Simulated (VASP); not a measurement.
# Fe3W (Pm-3m) in VASP: further runs, part 3 of 3

VASP 6.6.1.

## (5) Single point, PBEsol, collinear spin, ferrimagnetic start

File INCAR:

```
SYSTEM = Fe3W
PREC = Accurate ; ENCUT = 520
EDIFF = 1E-6 ; ISMEAR = -1
SIGMA = 0.05 ; LREAL = .False.
LASPH = .True. ; NELM = 150
ALGO = Normal ; ISIF = 2
LWAVE = .False. ; LCHARG = .True.
ISPIN = 2 ; MAGMOM = 0.8 0.8 0.8 -0.2
LORBIT = 11 ; LMAXMIX = 4
GGA = PS ; LELF = .True.
LVHAR = .True. ; NBANDS = 31
```

File KPOINTS:

```
regular mesh
0
Gamma
  8 8 8
  0 0 0
```

File POSCAR:

```
Fe3W
1.0
    3.6335815567      0.0000000000      0.0000000000
    0.0000000000      3.6335815567      0.0000000000
    0.0000000000      0.0000000000      3.6335815567
Fe W
3 1
Direct
    0.0000000000      0.5000000000      0.5000000000
    0.5000000000      0.0000000000      0.5000000000
    0.5000000000      0.5000000000      0.0000000000
    0.0000000000      0.0000000000      0.0000000000
```

Command:

```bash
cat potpaw_PBE.64/Fe/POTCAR potpaw_PBE.64/W_sv/POTCAR > POTCAR
mpirun -np 1 vasp_std > vasp.out
```

Run time: 56 s. Hardware: 1 thread of AMD EPYC 9R45 (Zen 5), shared host; peak memory 0.19 GiB.

Results (log left out):

- Free energy: -40.4880 eV
- Pressure: -13.7 GPa
- Net moment: 2.08 μB per cell
- Site moments: Fe +0.79; W -0.30 μB
- Valence electrons inside the program's atomic spheres: Fe 7.43; W 12.07

Levels at points of the mesh, in eV from the Fermi level:
Spin up:
| k point | band 16 | band 17 | band 18 | band 19 | band 20 | band 21 | band 22 | band 23 | band 24 | band 25 |
| --- | --- | --- | --- | --- | --- | --- | --- | --- | --- | --- |
| (0.00, 0.00, 0.00) | -0.49 | 0.20 | 0.67 | 0.67 | 0.67 | 2.14 | 2.14 | 2.99 | 2.99 | 2.99 |
| (0.50, 0.00, 0.00) | -1.18 | -0.88 | -0.74 | -0.74 | -0.28 | 0.38 | 0.38 | 0.67 | 1.35 | 1.49 |
| (0.50, 0.50, 0.00) | -2.23 | -1.22 | -1.22 | -1.22 | -0.61 | -0.44 | 1.00 | 1.00 | 1.40 | 2.06 |
| (0.50, 0.50, 0.50) | -1.64 | -0.22 | 0.36 | 0.36 | 0.36 | 0.49 | 0.49 | 0.49 | 1.87 | 1.87 |
Spin down:
| k point | band 15 | band 16 | band 17 | band 18 | band 19 | band 20 | band 21 | band 22 |
| --- | --- | --- | --- | --- | --- | --- | --- | --- |
| (0.00, 0.00, 0.00) | 0.62 | 0.62 | 1.24 | 1.32 | 1.32 | 1.32 | 2.76 | 2.76 |
| (0.50, 0.00, 0.00) | -0.56 | -0.28 | -0.14 | -0.14 | 0.10 | 0.61 | 0.61 | 0.88 |
| (0.50, 0.50, 0.00) | -1.67 | -1.55 | -0.28 | -0.13 | -0.13 | 0.03 | 0.17 | 1.18 |
| (0.50, 0.50, 0.50) | -0.97 | -0.97 | -0.09 | 0.51 | 0.51 | 0.51 | 1.16 | 1.16 |

Caveat: the cell stands under tension; the PAW data sets were made with another functional, which shifts forces and pressure a little; spin-orbit coupling is left out, which moves the levels of the heavy elements.

## (6) Single point, PBEsol, collinear spin

File INCAR:

```
SYSTEM = Fe3W
PREC = Accurate ; ENCUT = 520
EDIFF = 1E-6 ; ISMEAR = -1
SIGMA = 0.05 ; LREAL = .False.
LASPH = .True. ; NELM = 150
ALGO = Normal ; ISIF = 2
LWAVE = .False. ; LCHARG = .False.
ISPIN = 2 ; MAGMOM = 0.253 0.253 0.253 -0.079
LORBIT = 11 ; NUPDOWN = 0.68
LMAXMIX = 4 ; GGA = PS
NBANDS = 31
```

File KPOINTS:

```
Automatic mesh
0
Gamma
  8 8 8
  0 0 0
```

POSCAR is that of step 5.

Potentials or basis: VASP PAW PBE potentials, release 64 (Fe, W_sv).

Command:

```bash
cat potpaw_PBE.64/Fe/POTCAR potpaw_PBE.64/W_sv/POTCAR > POTCAR
mpirun -np 1 vasp_std > vasp.out
```

OUTCAR:

```text
SYSTEM = Fe3W
   PREC = Accurate
   ENCUT = 520
   EDIFF = 1E-6
   ISMEAR = -1
   LREAL = .False.
   LASPH = .True.
   NELM = 150
   ISIF = 2
   ISPIN = 2
   LORBIT = 11
   NUPDOWN = 0.68
   GGA = PS

 ion  position               nearest neighbor table
   1  0.000  0.500  0.500-   2 2.57   3 2.57   4 2.57   3 2.57   4 2.57   2 2.57   4 2.57   4 2.57
                             2 2.57   3 2.57   3 2.57   2 2.57
   2  0.500  0.000  0.500-   1 2.57   3 2.57   4 2.57   3 2.57   4 2.57   1 2.57   3 2.57   3 2.57
                             1 2.57   4 2.57   4 2.57   1 2.57
   3  0.500  0.500  0.000-   1 2.57   2 2.57   4 2.57   1 2.57   2 2.57   2 2.57   4 2.57   2 2.57
                             1 2.57   4 2.57   1 2.57   4 2.57
   4  0.000  0.000  0.000-   1 2.57   2 2.57   3 2.57   1 2.57   2 2.57   1 2.57   3 2.57   1 2.57
                             2 2.57   3 2.57   2 2.57   3 2.57

  LATTYP: Found a simple cubic cell.
 ALAT       =     3.6335815567

  Lattice vectors:

 A1 = (   3.6335815567,   0.0000000000,   0.0000000000)
 A2 = (   0.0000000000,   3.6335815567,   0.0000000000)
 A3 = (   0.0000000000,   0.0000000000,   3.6335815567)

Analysis of symmetry for initial positions (statically):
=====================================================================
 Subroutine PRICEL returns:
 Original cell was already a primitive cell.

 Routine SETGRP: Setting up the symmetry group for a
 simple cubic supercell.

 Subroutine GETGRP returns: Found 48 space group operations
 (whereof 48 operations were pure point group operations)
 out of a pool of 48 trial point group operations.

The static configuration has the point symmetry O_h .

Analysis of symmetry for dynamics (positions and initial velocities):
=====================================================================
 Subroutine PRICEL returns:
 Original cell was already a primitive cell.

 Routine SETGRP: Setting up the symmetry group for a
 simple cubic supercell.

 Subroutine GETGRP returns: Found 48 space group operations
 (whereof 48 operations were pure point group operations)
 out of a pool of 48 trial point group operations.

The dynamic configuration has the point symmetry O_h .

Analysis of structural, dynamic, and magnetic symmetry:
[... 171 lines left out ...]

 k-point     1 :       0.0000    0.0000    0.0000
  band No.  band energies     occupation
      1     -66.2744      1.00000
      2     -30.4569      1.00000
      3     -30.4569      1.00000
      4     -30.4569      1.00000
      5      -1.1343      1.00000
      6       2.2772      1.00000
[... 805 lines left out ...]
     30      18.6608      0.00000
     31      19.8185      0.00000

 [... further k-points ...]

 spin component 2

 k-point     1 :       0.0000    0.0000    0.0000
  band No.  band energies     occupation
      1     -66.3189      1.00000
      2     -30.5160      1.00000
      3     -30.5160      1.00000
      4     -30.5160      1.00000
      5      -1.1261      1.00000
      6       2.3549      1.00000
[... 805 lines left out ...]
     30      18.7103      0.00000
     31      19.8935      0.00000

 [... further k-points ...]

------------------------ aborting loop because EDIFF is reached ----------------------------------------

  FORCE on cell =-STRESS in cart. coord.  units (eV):
  Direction    XX          YY          ZZ          XY          YZ          ZX
  --------------------------------------------------------------------------------------
  -------------------------------------------------------------------------------------
  Total       -4.8145561     -4.8145561     -4.8145561      0.0000000      0.0000000     -0.0000000
  in kB     -160.7911320   -160.7911320   -160.7911320      0.0000000      0.0000000     -0.0000000
  external PRESSURE =    -160.7911320 kB  Pullay stress =       0.0000000 kB

 VOLUME and BASIS-vectors are now :
 -----------------------------------------------------------------------------
  energy-cutoff  :      520.00
  volume of cell :       47.97
      direct lattice vectors                 reciprocal lattice vectors
     3.633581557  0.000000000  0.000000000     0.275210556  0.000000000  0.000000000
     0.000000000  3.633581557  0.000000000     0.000000000  0.275210556  0.000000000
     0.000000000  0.000000000  3.633581557     0.000000000  0.000000000  0.275210556

 POSITION                                       TOTAL-FORCE (eV/Angst)
 -----------------------------------------------------------------------------------
      0.00000      1.81679      1.81679         0.000000      0.000000      0.000000
      1.81679      0.00000      1.81679         0.000000      0.000000      0.000000
      1.81679      1.81679      0.00000         0.000000      0.000000      0.000000
      0.00000      0.00000      0.00000         0.000000      0.000000      0.000000
 -----------------------------------------------------------------------------------
    total drift:                                0.000000      0.000000      0.000000

  FREE ENERGIE OF THE ION-ELECTRON SYSTEM (eV)
  ---------------------------------------------------
  free  energy   TOTEN  =       -40.4253763986 eV

  energy  without entropy=      -40.3754096108  energy(sigma->0) =      -40.40039300

 total charge

# of ion       s       p       d       tot
------------------------------------------
    1        0.508   0.590   6.331   7.430
    2        0.508   0.590   6.331   7.430
    3        0.508   0.590   6.331   7.430
    4        2.445   6.325   3.291  12.061
--------------------------------------------------
tot          3.970   8.096  22.285  34.351

 magnetization (x)

# of ion       s       p       d       tot
------------------------------------------
    1       -0.000  -0.002   0.265   0.263
    2       -0.000  -0.002   0.265   0.263
    3       -0.000  -0.002   0.265   0.263
    4       -0.004  -0.007  -0.094  -0.105
--------------------------------------------------
tot         -0.004  -0.015   0.702   0.683
```

OSZICAR:

```text
N       E                     dE             d eps       ncg     rms          rms(c)
DAV:   1     0.313480364773E+03    0.31348E+03   -0.16480E+04  4348   0.153E+03
DAV:   2    -0.255612698548E+02   -0.33904E+03   -0.32083E+03  4375   0.384E+02
DAV:   3    -0.462639513396E+02   -0.20703E+02   -0.18969E+02  4893   0.111E+02
DAV:   4    -0.467369857989E+02   -0.47303E+00   -0.46997E+00  4926   0.178E+01
DAV:   5    -0.467458109890E+02   -0.88252E-02   -0.88246E-02  5482   0.225E+00    0.326E+01
DAV:   6    -0.499133140083E+02   -0.31675E+01   -0.50073E+01  5048   0.995E+01    0.266E+01
DAV:   7    -0.410867561441E+02    0.88266E+01   -0.42701E+01  5364   0.643E+01    0.906E+00
DAV:   8    -0.404696175981E+02    0.61714E+00   -0.15392E+00  6067   0.141E+01    0.221E+00
DAV:   9    -0.404339755670E+02    0.35642E-01   -0.67855E-02  5948   0.218E+00    0.109E+00
DAV:  10    -0.404256647516E+02    0.83108E-02   -0.40800E-03  5399   0.498E-01    0.452E-01
DAV:  11    -0.404254449358E+02    0.21982E-03   -0.73545E-04  4792   0.255E-01    0.144E-01
DAV:  12    -0.404253795715E+02    0.65364E-04   -0.73903E-05  6385   0.917E-02    0.467E-02
DAV:  13    -0.404253772257E+02    0.23458E-05   -0.36727E-05  5368   0.580E-02    0.132E-02
DAV:  14    -0.404253763986E+02    0.82713E-06   -0.15360E-06  3379   0.106E-02
   1 F= -.40425376E+02 E0= -.40400393E+02  d E =-.499668E-01  mag=     0.6800
```

It took 44 s on 1 thread of AMD EPYC 9R45 (Zen 5), shared host; peak memory 0.19 GiB.

What came out:

| Quantity | Value |
| --- | --- |
| Free energy | -40.4254 eV |
| Pressure | -16.1 GPa |
| Net moment | 0.68 μB per cell |
| Site moments | Fe +0.26; W -0.10 μB |
| Valence electrons inside the program's atomic spheres | Fe 7.43; W 12.06 |

Caveat: the cell stands under tension; the PAW data sets were made with another functional, which shifts forces and pressure a little; spin-orbit coupling is left out, which moves the levels of the heavy elements; the total moment is fixed, so each spin has its own Fermi level and the state may be an excited one.

## (7) Summary

```tsv
spin	fixed moment (μB)	pressure (GPa)	moment (μB)
collinear, zero start	0.0	-16.5	0.00
collinear, ferrimagnetic start	-	-13.7	2.08
collinear	0.68	-16.1	0.68
```

Alike in all rows: task single point; level PBEsol; potentials or basis VASP PAW PBE potentials, release 64 (Fe, W_sv); cell as given; k mesh 8 × 8 × 8; cutoff (eV) 520; smearing fermi-dirac 0.05 eV.

Caveats: the cell stands under tension; the PAW data sets were made with another functional, which shifts forces and pressure a little; spin-orbit coupling is left out, which moves the levels of the heavy elements; the total moment is fixed, so each spin has its own Fermi level (at least some runs); the total moment is fixed, so each spin has its own Fermi level and the state may be an excited one (at least some runs).

Total energies depend on the potentials used, so only differences within one code and one set of settings carry meaning.
